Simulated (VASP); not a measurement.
# BaFeO3 (Pm-3m) in VASP: further runs

The runs below take BaFeO3 through single point, with PBEsol.

All numbers are computed with VASP 6.6.1; they aren't measurements. Logs are shortened: lines on timing, memory, paths and dates and some standing lists are left out, and cuts for length are marked.

## (1) The cell of the first run

The structure is cubic, space group Pm-3m (No. 221). Conventional cell: a = 3.845 Å, b = 3.845 Å, c = 3.845 Å, α = 90.00°, β = 90.00°, γ = 90.00°. Within 3.6 Å of Ba (site symmetry m-3m) lie 12 O at 2.72 Å and 8 Fe at 3.33 Å. Fe (site symmetry m-3m) has 6 O at 1.92 Å within 2.5 Å. Within 2.5 Å of O (site symmetry 4/mmm) lie 2 Fe at 1.92 Å.

## (2) Single point, PBEsol, collinear spin, ferromagnetic start (11.37 Å³/atom)

File INCAR:

```
PREC = Accurate
ENCUT = 520
EDIFF = 1E-6
ISMEAR = 0
SIGMA = 0.1
LREAL = False
LASPH = True
NELM = 150
ALGO = Normal
ISIF = 2
LWAVE = False
LCHARG = False
ISPIN = 2
MAGMOM = 0 2.92 0.18 0.18 0.18
LORBIT = 11
LMAXMIX = 4
GGA = PS
NBANDS = 30
```

File KPOINTS:

```
Automatic mesh
0
Gamma
  10 10 10
```

File POSCAR:

```
BaFeO3
1.0
    3.8454168776      0.0000000000      0.0000000000
    0.0000000000      3.8454168776      0.0000000000
    0.0000000000      0.0000000000      3.8454168776
Ba Fe O
1 1 3
Direct
    0.0000000000      0.0000000000      0.0000000000
    0.5000000000      0.5000000000      0.5000000000
    0.5000000000      0.5000000000      0.0000000000
    0.0000000000      0.5000000000      0.5000000000
    0.5000000000      0.0000000000      0.5000000000
```

Potentials or basis: VASP PAW PBE potentials, release 64 (Ba_sv, Fe, O).

Launch:

```console
cat potpaw_PBE.64/Ba_sv/POTCAR potpaw_PBE.64/Fe/POTCAR potpaw_PBE.64/O/POTCAR > POTCAR
mpirun -np 1 vasp_std > vasp.out
```

OUTCAR:

```text
PREC = Accurate
   ENCUT = 520
   EDIFF = 1E-6
   ISMEAR = 0
   LREAL = False
   LASPH = True
   NELM = 150
   ISIF = 2
   ISPIN = 2
   LORBIT = 11
   GGA = PS

 ion  position               nearest neighbor table
   1  0.000  0.000  0.000-   3 2.72   4 2.72   5 2.72   4 2.72   5 2.72   3 2.72   4 2.72   4 2.72
                             3 2.72   5 2.72   5 2.72   3 2.72   2 3.33   2 3.33   2 3.33   2 3.33
   2  0.500  0.500  0.500-   3 1.92   4 1.92   5 1.92   3 1.92   5 1.92   4 1.92   1 3.33   1 3.33
                             1 3.33   1 3.33   1 3.33   1 3.33   1 3.33   1 3.33
   3  0.500  0.500  0.000-   2 1.92   2 1.92   1 2.72   1 2.72   1 2.72   1 2.72
   4  0.000  0.500  0.500-   2 1.92   2 1.92   1 2.72   1 2.72   1 2.72   1 2.72
   5  0.500  0.000  0.500-   2 1.92   2 1.92   1 2.72   1 2.72   1 2.72   1 2.72

  LATTYP: Found a simple cubic cell.
 ALAT       =     3.8454168776

  Lattice vectors:

 A1 = (   3.8454168776,   0.0000000000,   0.0000000000)
 A2 = (   0.0000000000,   3.8454168776,   0.0000000000)
 A3 = (   0.0000000000,   0.0000000000,   3.8454168776)

Analysis of symmetry for initial positions (statically):
=====================================================================
 Subroutine PRICEL returns:
 Original cell was already a primitive cell.

 Routine SETGRP: Setting up the symmetry group for a
 simple cubic supercell.

 Subroutine GETGRP returns: Found 48 space group operations
 (whereof 48 operations were pure point group operations)
 out of a pool of 48 trial point group operations.

The static configuration has the point symmetry O_h .

Analysis of symmetry for dynamics (positions and initial velocities):
=====================================================================
 Subroutine PRICEL returns:
 Original cell was already a primitive cell.

 Routine SETGRP: Setting up the symmetry group for a
 simple cubic supercell.

 Subroutine GETGRP returns: Found 48 space group operations
 (whereof 48 operations were pure point group operations)
 out of a pool of 48 trial point group operations.

The dynamic configuration has the point symmetry O_h .

Analysis of structural, dynamic, and magnetic symmetry:
=====================================================================
 Subroutine PRICEL returns:
 Original cell was already a primitive cell.

 Routine SETGRP: Setting up the symmetry group for a
 simple cubic supercell.

 Subroutine GETGRP returns: Found 48 space group operations
 (whereof 48 operations were pure point group operations)
 out of a pool of 48 trial point group operations.

The overall configuration has the point symmetry O_h .

 Subroutine INISYM returns: Found 48 space group operations
 (whereof 48 operations are pure point group operations),
 and found     1 'primitive' translations

----------------------------------------------------------------------------------------

                                     Primitive cell

  volume of cell :      56.8631

  direct lattice vectors                    reciprocal lattice vectors
     3.845416878  0.000000000  0.000000000     0.260049829  0.000000000  0.000000000
     0.000000000  3.845416878  0.000000000     0.000000000  0.260049829  0.000000000
     0.000000000  0.000000000  3.845416878     0.000000000  0.000000000  0.260049829

  length of vectors
     3.845416878  3.845416878  3.845416878     0.260049829  0.260049829  0.260049829

  position of ions in fractional coordinates (direct lattice)
     0.000000000  0.000000000  0.000000000
     0.500000000  0.500000000  0.500000000
     0.500000000  0.500000000  0.000000000
     0.000000000  0.500000000  0.500000000
     0.500000000  0.000000000  0.500000000

  ion indices of the primitive-cell ions
   primitive index   ion index
                 1           1
                 2           2
                 3           3
                 4           4
                 5           5

[... 24 lines left out ...]
 Found     56 irreducible k-points:

 Following reciprocal coordinates:
            Coordinates               Weight
  0.000000  0.000000  0.000000      1.000000
  0.100000  0.000000  0.000000      6.000000
  0.200000  0.000000  0.000000      6.000000
  0.300000  0.000000  0.000000      6.000000
  0.400000  0.000000  0.000000      6.000000
  0.500000  0.000000  0.000000      3.000000
[... 16 lines left out ...]
  0.200000  0.100000  0.100000     24.000000
  0.300000  0.100000  0.100000     24.000000
 [... further k-points ...]
   k-points           NKPTS =     56   k-points in BZ     NKDIM =     56   number of bands    NBANDS=     30
   number of dos      NEDOS =    301   number of ions     NIONS =      5
   total plane-waves  NPLWV =  27000
   dimension x,y,z NGX =    30 NGY =   30 NGZ =   30
   dimension x,y,z NGXF=    60 NGYF=   60 NGZF=   60
   ions per type =               1   1   3
   NGX,Y,Z   is equivalent  to a cutoff of  12.97, 12.97, 12.97 a.u.
   NGXF,Y,Z  is equivalent  to a cutoff of  25.94, 25.94, 25.94 a.u.
 SYSTEM =  unknown system
   PREC   = accura    normal or accurate (medium, high low for compatibility)
   ISTART =      0    job   : 0-new  1-cont  2-samecut
   ICHARG =      2    charge: 1-file 2-atom 10-const
   ISPIN  =      2    spin polarized calculation?
   LNONCOLLINEAR =      F non collinear calculations
   LSORBIT =      F    spin-orbit coupling
   LASPH  =      T    aspherical Exc in radial PAW
   ENCUT  =  520.0 eV  38.22 Ry    6.18 a.u.   7.15  7.15  7.15*2*pi/ulx,y,z
   NELM   =    150;   NELMIN=  2; NELMDL= -5     # of ELM steps
   EDIFF  = 0.1E-05   stopping-criterion for ELM
   LREAL  =      F    real-space projection
   EDIFFG = 0.1E-04   stopping-criterion for IOM
   NSW    =      0    number of steps for IOM
   IBRION =     -1    ionic relax: 0-MD 1-quasi-New 2-CG
   NFREE  =      0    steps in history (QN), initial steepest desc. (CG)
   ISIF   =      2    stress and relaxation
   ISYM   =      2    0-nonsym 1-usesym 2-fastsym
   POTIM  = 0.5000    time-step for ionic-motion
   TEBEG  =    0.0;   TEEND  =   0.0 temperature during run
   PSTRESS=    0.0 pullay stress
   NELECT =      36.0000    total number of electrons
   NUPDOWN=      -1.0000    fix difference up-down
   EMIN   =  10.00;   EMAX   =-10.00  energy-range for DOS
   EFERMI =   0.00;   METHOD = LEGACY
   ISMEAR =     0;   SIGMA  =   0.10  broadening in eV -4-tet -1-fermi 0-gaus
   EFERMI_NEDOS =   21; number of points for ismear=-14 and -15
   IALGO  =     38    algorithm
   IMIX   =      4    mixing-type and parameters
     AMIX     =   0.40;   BMIX     =  1.00
     AMIX_MAG =   1.60;   BMIX_MAG =  1.00
  volume/ion in A,a.u.               =      11.37        76.75
  Fermi-wavevector in a.u.,A,eV,Ry     =   1.405720  2.656426 26.885785  1.976049
  Thomas-Fermi vector in A             =   2.528153
   LORBIT       =     11    0 simple, 1 ext, 2 COOP (PROOUT), +10 PAW based schemes
   GGA     = PS    functional components
   LHFCALC =     F    Hartree Fock is set to
   AEXX    =    0.0000 exact exchange contribution
   IVDW    =     0    specifies the selected vdW correction
   LEPSILON=     F    determine dielectric tensor
   LRPA    =     F    only Hartree local field effects (RPA)
 spin polarized calculation
 Gauss-broadening in eV      SIGMA  =   0.10
  energy-cutoff  :      520.00
  volume of cell :       56.86
 maximum number of plane-waves:      1568
 NGX is ok and might be reduce to    30
   NGX = 15   NGY = 15   NGZ = 15

 number of electron      36.0000019 magnetization       3.4592307

 Free energy of the ion-electron system (eV)
  ---------------------------------------------------
  ext. energy  EPLUGINS =         0.00000000
  ---------------------------------------------------
  free energy    TOTEN  =       -36.42011437 eV

  energy without entropy =      -36.41857870  energy(sigma->0) =      -36.41934654

 E-fermi :   3.9188     XC(G=0): -12.0518

 val. band max:        3.8906565846   @ k =   0.2000   0.1000   0.1000
 cond. band min:       3.9886791648   @ k =   0.3000   0.0000   0.0000
 fundamental gap:      0.0980225802
 Fermi energy:         3.9188400557

 spin component 1

 k-point     1 :       0.0000    0.0000    0.0000
  band No.  band energies     occupation
      1     -21.1793      1.00000
      2     -14.3975      1.00000
      3     -13.3539      1.00000
      4     -13.3539      1.00000
      5      -6.4237      1.00000
      6      -6.4237      1.00000
[... 781 lines left out ...]
     29      19.4425      0.00000
     30      19.9870      0.00000

 [... further k-points ...]

 spin component 2

 k-point     1 :       0.0000    0.0000    0.0000
  band No.  band energies     occupation
      1     -21.1462      1.00000
      2     -14.1007      1.00000
      3     -12.9957      1.00000
      4     -12.9957      1.00000
      5      -6.3724      1.00000
      6      -6.3724      1.00000
[... 781 lines left out ...]
     29      19.8229      0.00000
     30      20.4029      0.00000

 [... further k-points ...]

------------------------ aborting loop because EDIFF is reached ----------------------------------------

  FORCE on cell =-STRESS in cart. coord.  units (eV):
  Direction    XX          YY          ZZ          XY          YZ          ZX
  --------------------------------------------------------------------------------------
  -------------------------------------------------------------------------------------
  Total        2.9596482      2.9596482      2.9596482      0.0000000     -0.0000000      0.0000000
  in kB       83.3912307     83.3912307     83.3912307      0.0000000     -0.0000000      0.0000000
  external PRESSURE =      83.3912307 kB  Pullay stress =       0.0000000 kB

 VOLUME and BASIS-vectors are now :
 -----------------------------------------------------------------------------
  energy-cutoff  :      520.00
  volume of cell :       56.86
      direct lattice vectors                 reciprocal lattice vectors
     3.845416878  0.000000000  0.000000000     0.260049829  0.000000000  0.000000000
     0.000000000  3.845416878  0.000000000     0.000000000  0.260049829  0.000000000
     0.000000000  0.000000000  3.845416878     0.000000000  0.000000000  0.260049829

 POSITION                                       TOTAL-FORCE (eV/Angst)
 -----------------------------------------------------------------------------------
      0.00000      0.00000      0.00000         0.000000      0.000000      0.000000
      1.92271      1.92271      1.92271         0.000000      0.000000      0.000000
      1.92271      1.92271      0.00000         0.000000      0.000000      0.000000
      0.00000      1.92271      1.92271         0.000000      0.000000      0.000000
      1.92271      0.00000      1.92271         0.000000      0.000000      0.000000
 -----------------------------------------------------------------------------------
    total drift:                                0.000000      0.000000     -0.000000

  FREE ENERGIE OF THE ION-ELECTRON SYSTEM (eV)
  ---------------------------------------------------
  free  energy   TOTEN  =       -36.4201143710 eV

  energy  without entropy=      -36.4185787013  energy(sigma->0) =      -36.41934654

 total charge

# of ion       s       p       d       tot
------------------------------------------
    1        2.011   5.649   0.414   8.074
    2        0.427   0.687   6.059   7.173
    3        1.566   3.415   0.000   4.981
    4        1.566   3.415   0.000   4.981
    5        1.566   3.415   0.000   4.981
--------------------------------------------------
tot          7.135  16.581   6.473  30.189

 magnetization (x)

# of ion       s       p       d       tot
------------------------------------------
    1        0.002   0.015   0.010   0.027
    2        0.015   0.012   2.731   2.758
    3        0.010   0.155   0.000   0.165
    4        0.010   0.155   0.000   0.165
    5        0.010   0.155   0.000   0.165
--------------------------------------------------
tot          0.048   0.493   2.741   3.282
```

Wall time 5.6 min (1 thread of Intel Xeon 8259CL, shared host); peak memory 0.3 GiB.

What came out:

```yaml
Free_energy: -36.4201 eV
Pressure: 8.3 GPa
Net_moment: 3.46 μB per cell
Site_moments: Ba +0.03; Fe +2.76; O +0.17 μB
Valence_electrons_inside_the_program's_atomic_spheres: Ba 8.07; Fe 7.17; O 4.98
```

Levels at points of the mesh, in eV from the Fermi level:
Spin up:
| k point | band 17 | band 18 | band 19 | band 20 | band 21 | band 22 | band 23 | band 24 |
| --- | --- | --- | --- | --- | --- | --- | --- | --- |
| (0.00, 0.00, 0.00) | -2.13 | -2.13 | -0.93 | -0.93 | -0.93 | 4.55 | 4.55 | 7.43 |
| (0.50, 0.00, 0.00) | -1.86 | -1.86 | -0.78 | -0.78 | 0.50 | 6.85 | 7.65 | 8.27 |
| (0.50, 0.50, 0.00) | -1.26 | -1.26 | -1.03 | -0.98 | 2.68 | 7.96 | 8.13 | 10.03 |
| (0.50, 0.50, 0.50) | -0.46 | -0.46 | -0.46 | 2.69 | 2.69 | 6.58 | 6.58 | 6.58 |
Spin down:
| k point | band 14 | band 15 | band 16 | band 17 | band 18 | band 19 |
| --- | --- | --- | --- | --- | --- | --- |
| (0.00, 0.00, 0.00) | -0.69 | -0.69 | -0.69 | -0.60 | -0.60 | -0.60 |
| (0.50, 0.00, 0.00) | -2.64 | -1.57 | -1.57 | -0.62 | 0.50 | 1.07 |
| (0.50, 0.50, 0.00) | -1.27 | -1.27 | -0.58 | 0.94 | 0.94 | 1.09 |
| (0.50, 0.50, 0.50) | -0.48 | -0.48 | -0.48 | 1.55 | 1.55 | 1.55 |

Caveat: the cell stands under pressure; the PAW data sets were made with another functional, which shifts forces and pressure a little; spin-orbit coupling is left out, which moves the levels of the heavy elements; a cell with one magnetic atom can't hold antiferromagnetic order, which such compounds often take; semilocal functionals often make such compounds metallic where correlation or magnetic order opens a gap, which also shifts bond lengths. With open d or f shells a metallic result of PBEsol can be an artefact of self-interaction; +U or a hybrid may open a gap.

(Part 1 of 2 ends here.)
